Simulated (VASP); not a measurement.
# Si (P6/mmm) in VASP: further runs

Si is run at these levels: PBEsol; tasks: single point.

Program: VASP 6.6.1. These are calculated values, not measurements. Logs are shortened: lines on timing, memory, paths and dates and some standing lists are left out, and cuts for length are marked.

### 1 The cell of the first run

Symmetry: P6/mmm, No. 191, hexagonal system. The conventional cell has a = 2.458 Å, b = 2.458 Å, c = 2.308 Å, α = 90.00°, β = 90.00°, γ = 120.00°. Within 3.1 Å of Si (site symmetry 6/mmm) lie 8 Si at 2.31 to 2.46 Å.

### 2 Single point, PBEsol

INCAR

```
SYSTEM = Si
PREC = Accurate ; ENCUT = 500
EDIFF = 1E-6 ; ISMEAR = -1
SIGMA = 0.15 ; LREAL = .False.
LASPH = .True. ; NELM = 120
ALGO = Normal ; ISIF = 2
LWAVE = .False. ; LCHARG = .False.
GGA = PS ; NBANDS = 8
GGA_COMPAT = .False.
```

KPOINTS

```
regular mesh
0
Gamma
  15 15 14
  0 0 0
```

POSCAR

```
Si
1.0
    2.4577319639      0.0000000000      0.0000000000
   -1.2288659819      2.1284581264      0.0000000000
    0.0000000000      0.0000000000      2.3079532846
Si
1
Direct
    0.0000000000      0.0000000000      0.0000000000
```

Potentials or basis: VASP PAW PBE potentials, release 64 (Si).

On the command line:

```
cat potpaw_PBE.64/Si/POTCAR > POTCAR
mpirun -np 1 vasp_std > vasp.out
```

OUTCAR:

```text
SYSTEM = Si
   PREC = Accurate
   ENCUT = 500
   EDIFF = 1E-6
   ISMEAR = -1
   LREAL = .False.
   LASPH = .True.
   NELM = 120
   ISIF = 2
   GGA = PS

 ion  position               nearest neighbor table
   1  0.000  0.000  0.000-

  LATTYP: Found a hexagonal cell.
 ALAT       =     2.4577319639
 C/A-ratio  =     0.9390581717

  Lattice vectors:

 A1 = (   2.4577319639,   0.0000000000,   0.0000000000)
 A2 = (  -1.2288659819,   2.1284581264,   0.0000000000)
 A3 = (   0.0000000000,   0.0000000000,   2.3079532846)

Analysis of symmetry for initial positions (statically):
=====================================================================
 Subroutine PRICEL returns:
 Original cell was already a primitive cell.

 Routine SETGRP: Setting up the symmetry group for a
 hexagonal supercell.

 Subroutine GETGRP returns: Found 24 space group operations
 (whereof 24 operations were pure point group operations)
 out of a pool of 24 trial point group operations.

The static configuration has the point symmetry D_6h.

Analysis of symmetry for dynamics (positions and initial velocities):
=====================================================================
 Subroutine PRICEL returns:
 Original cell was already a primitive cell.

 Routine SETGRP: Setting up the symmetry group for a
 hexagonal supercell.

 Subroutine GETGRP returns: Found 24 space group operations
 (whereof 24 operations were pure point group operations)
 out of a pool of 24 trial point group operations.

The dynamic configuration has the point symmetry D_6h.

 Subroutine INISYM returns: Found 24 space group operations
 (whereof 24 operations are pure point group operations),
 and found     1 'primitive' translations

----------------------------------------------------------------------------------------

                                     Primitive cell

  volume of cell :      12.0733

  direct lattice vectors                    reciprocal lattice vectors
     2.457731964  0.000000000  0.000000000     0.406879194  0.234911833  0.000000000
    -1.228865982  2.128458126  0.000000000     0.000000000  0.469823666  0.000000000
     0.000000000  0.000000000  2.307953285     0.000000000  0.000000000  0.433284333

  length of vectors
     2.457731964  2.457731799  2.307953285     0.469823635  0.469823666  0.433284333

  position of ions in fractional coordinates (direct lattice)
     0.000000000  0.000000000  0.000000000
[... 71 lines left out ...]
   LNONCOLLINEAR =      F non collinear calculations
   LSORBIT =      F    spin-orbit coupling
   LASPH  =      T    aspherical Exc in radial PAW
   ENCUT  =  500.0 eV  36.75 Ry    6.06 a.u.   4.48  4.48  4.21*2*pi/ulx,y,z
   NELM   =    120;   NELMIN=  2; NELMDL= -5     # of ELM steps
   EDIFF  = 0.1E-05   stopping-criterion for ELM
   LREAL  =      F    real-space projection
   EDIFFG = 0.1E-04   stopping-criterion for IOM
   NSW    =      0    number of steps for IOM
   IBRION =     -1    ionic relax: 0-MD 1-quasi-New 2-CG
   NFREE  =      0    steps in history (QN), initial steepest desc. (CG)
   ISIF   =      2    stress and relaxation
   ISYM   =      2    0-nonsym 1-usesym 2-fastsym
   POTIM  = 0.5000    time-step for ionic-motion
   TEBEG  =    0.0;   TEEND  =   0.0 temperature during run
   PSTRESS=    0.0 pullay stress
   NELECT =       4.0000    total number of electrons
   NUPDOWN=      -1.0000    fix difference up-down
   EMIN   =  10.00;   EMAX   =-10.00  energy-range for DOS
   EFERMI =   0.00;   METHOD = LEGACY
   ISMEAR =    -1;   SIGMA  =   0.15  broadening in eV -4-tet -1-fermi 0-gaus
   EFERMI_NEDOS =   21; number of points for ismear=-14 and -15
   IALGO  =     38    algorithm
   IMIX   =      4    mixing-type and parameters
     AMIX     =   0.40;   BMIX     =  1.00
     AMIX_MAG =   1.60;   BMIX_MAG =  1.00
  volume/ion in A,a.u.               =      12.07        81.47
  Fermi-wavevector in a.u.,A,eV,Ry     =   1.132798  2.140679 17.459433  1.283232
  Thomas-Fermi vector in A             =   2.269500
   LORBIT       =      0    0 simple, 1 ext, 2 COOP (PROOUT), +10 PAW based schemes
   GGA     = PS    functional components
   LHFCALC =     F    Hartree Fock is set to
   AEXX    =    0.0000 exact exchange contribution
   IVDW    =     0    specifies the selected vdW correction
   LEPSILON=     F    determine dielectric tensor
   LRPA    =     F    only Hartree local field effects (RPA)
 non-spin polarized calculation
  energy-cutoff  :      500.00
  volume of cell :       12.07
 maximum number of plane-waves:       332
 NGX is ok and might be reduce to    18
   NGX =  9   NGY =  9   NGZ =  9

 number of electron       4.0000001 magnetization

 Free energy of the ion-electron system (eV)
  ---------------------------------------------------
  ext. energy  EPLUGINS =         0.00000000
  ---------------------------------------------------
  free energy    TOTEN  =        -5.30556823 eV

  energy without entropy =       -5.28152407  energy(sigma->0) =       -5.29354615

 E-fermi :  12.3851     XC(G=0): -11.9316

 val. band max:       12.3497321662   @ k =   0.2000   0.2000   0.0000
 cond. band min:      12.3891225132   @ k =   0.0667  -0.0000   0.2143
 fundamental gap:      0.0393903470
 Fermi energy:        12.3850590557

 k-point     1 :       0.0000    0.0000    0.0000
  band No.  band energies     occupation
      1      -3.6297      2.00000
      2      20.0503      0.00000
      3      21.9057      0.00000
      4      24.9748      0.00000
      5      24.9748      0.00000
      6      25.4170      0.00000
      7      25.4170      0.00000
      8      31.2217      0.00000
[... 243 lines left out ...]
 k-point    24 :       0.4000    0.2000    0.0000
  band No.  band energies     occupation
      1       5.1065      2.00000
      2       5.1253      2.00000
      3      11.0971      1.99963
      4      26.8329      0.00000
      5      28.7991      0.00000
      6      29.7175      0.00000
      7      32.9069      0.00000
      8      34.0028      0.00000

 [... further k-points ...]
[... 5 lines left out ...]
  --------------------------------------------------------------------------------------
  -------------------------------------------------------------------------------------
  Total        2.7219376      2.7219371      2.8557236      0.0000000     -0.0000000      0.0000000
  in kB      361.2119476    361.2118831    378.9658752      0.0000000     -0.0000000      0.0000000
  external PRESSURE =     367.1299020 kB  Pullay stress =       0.0000000 kB

 VOLUME and BASIS-vectors are now :
 -----------------------------------------------------------------------------
  energy-cutoff  :      500.00
  volume of cell :       12.07
      direct lattice vectors                 reciprocal lattice vectors
     2.457731964  0.000000000  0.000000000     0.406879194  0.234911833  0.000000000
    -1.228865982  2.128458126  0.000000000     0.000000000  0.469823666  0.000000000
     0.000000000  0.000000000  2.307953285     0.000000000  0.000000000  0.433284333

 POSITION                                       TOTAL-FORCE (eV/Angst)
 -----------------------------------------------------------------------------------
      0.00000      0.00000      0.00000         0.000000      0.000000      0.000000
 -----------------------------------------------------------------------------------
    total drift:                               -0.000000      0.000000      0.000000

  FREE ENERGIE OF THE ION-ELECTRON SYSTEM (eV)
  ---------------------------------------------------
  free  energy   TOTEN  =        -5.3055682288 eV

  energy  without entropy=       -5.2815240710  energy(sigma->0) =       -5.29354615
```

OSZICAR:

```text
N       E                     dE             d eps       ncg     rms          rms(c)
DAV:   1    -0.274686192282E+01   -0.27469E+01   -0.18409E+03  3888   0.372E+02
DAV:   2    -0.531788492486E+01   -0.25710E+01   -0.24151E+01  5024   0.310E+01
DAV:   3    -0.533130333333E+01   -0.13418E-01   -0.13394E-01  4024   0.232E+00
DAV:   4    -0.533131332174E+01   -0.99884E-05   -0.99873E-05  5440   0.670E-02
DAV:   5    -0.533131332640E+01   -0.46590E-08   -0.40179E-08  4072   0.727E-04    0.435E+00
DAV:   6    -0.531526633287E+01    0.16047E-01   -0.16970E-03  4176   0.205E-01    0.250E+00
DAV:   7    -0.530563154386E+01    0.96348E-02   -0.35054E-03  4088   0.309E-01    0.161E-01
DAV:   8    -0.530557141328E+01    0.60131E-04   -0.18624E-04  4376   0.739E-02    0.229E-02
DAV:   9    -0.530556856326E+01    0.28500E-05   -0.59634E-06  4552   0.162E-02    0.143E-02
DAV:  10    -0.530556822876E+01    0.33450E-06   -0.80758E-07  2640   0.454E-03
   1 F= -.53055682E+01 E0= -.52935461E+01  d E =-.240442E-01
```

Wall time 22 s (1 thread of Intel Xeon 8259CL, shared host); peak memory 0.12 GiB.

Results:

```yaml
Free_energy: -5.3056 eV
Pressure: 36.7 GPa
Band_gap_on_the_k_mesh: zero (band 2 reaches 20.05 eV, above the bottom of band 3 at 6.74 eV)
```

Levels at points of the mesh, in eV from the Fermi level:
```
           k point  band 1  band 2  band 3  band 4  band 5  band 6  band 7
(0.00, 0.00, 0.00)  -16.01    7.67    9.52   12.59   12.59   13.03   13.03
(0.00, 0.00, 0.50)  -10.02   -8.67   16.31   16.31   17.42   17.42   17.98
```

Caveat: the PAW data sets were made with another functional, which shifts forces and pressure a little.

(Part 1 of 2 ends here.)
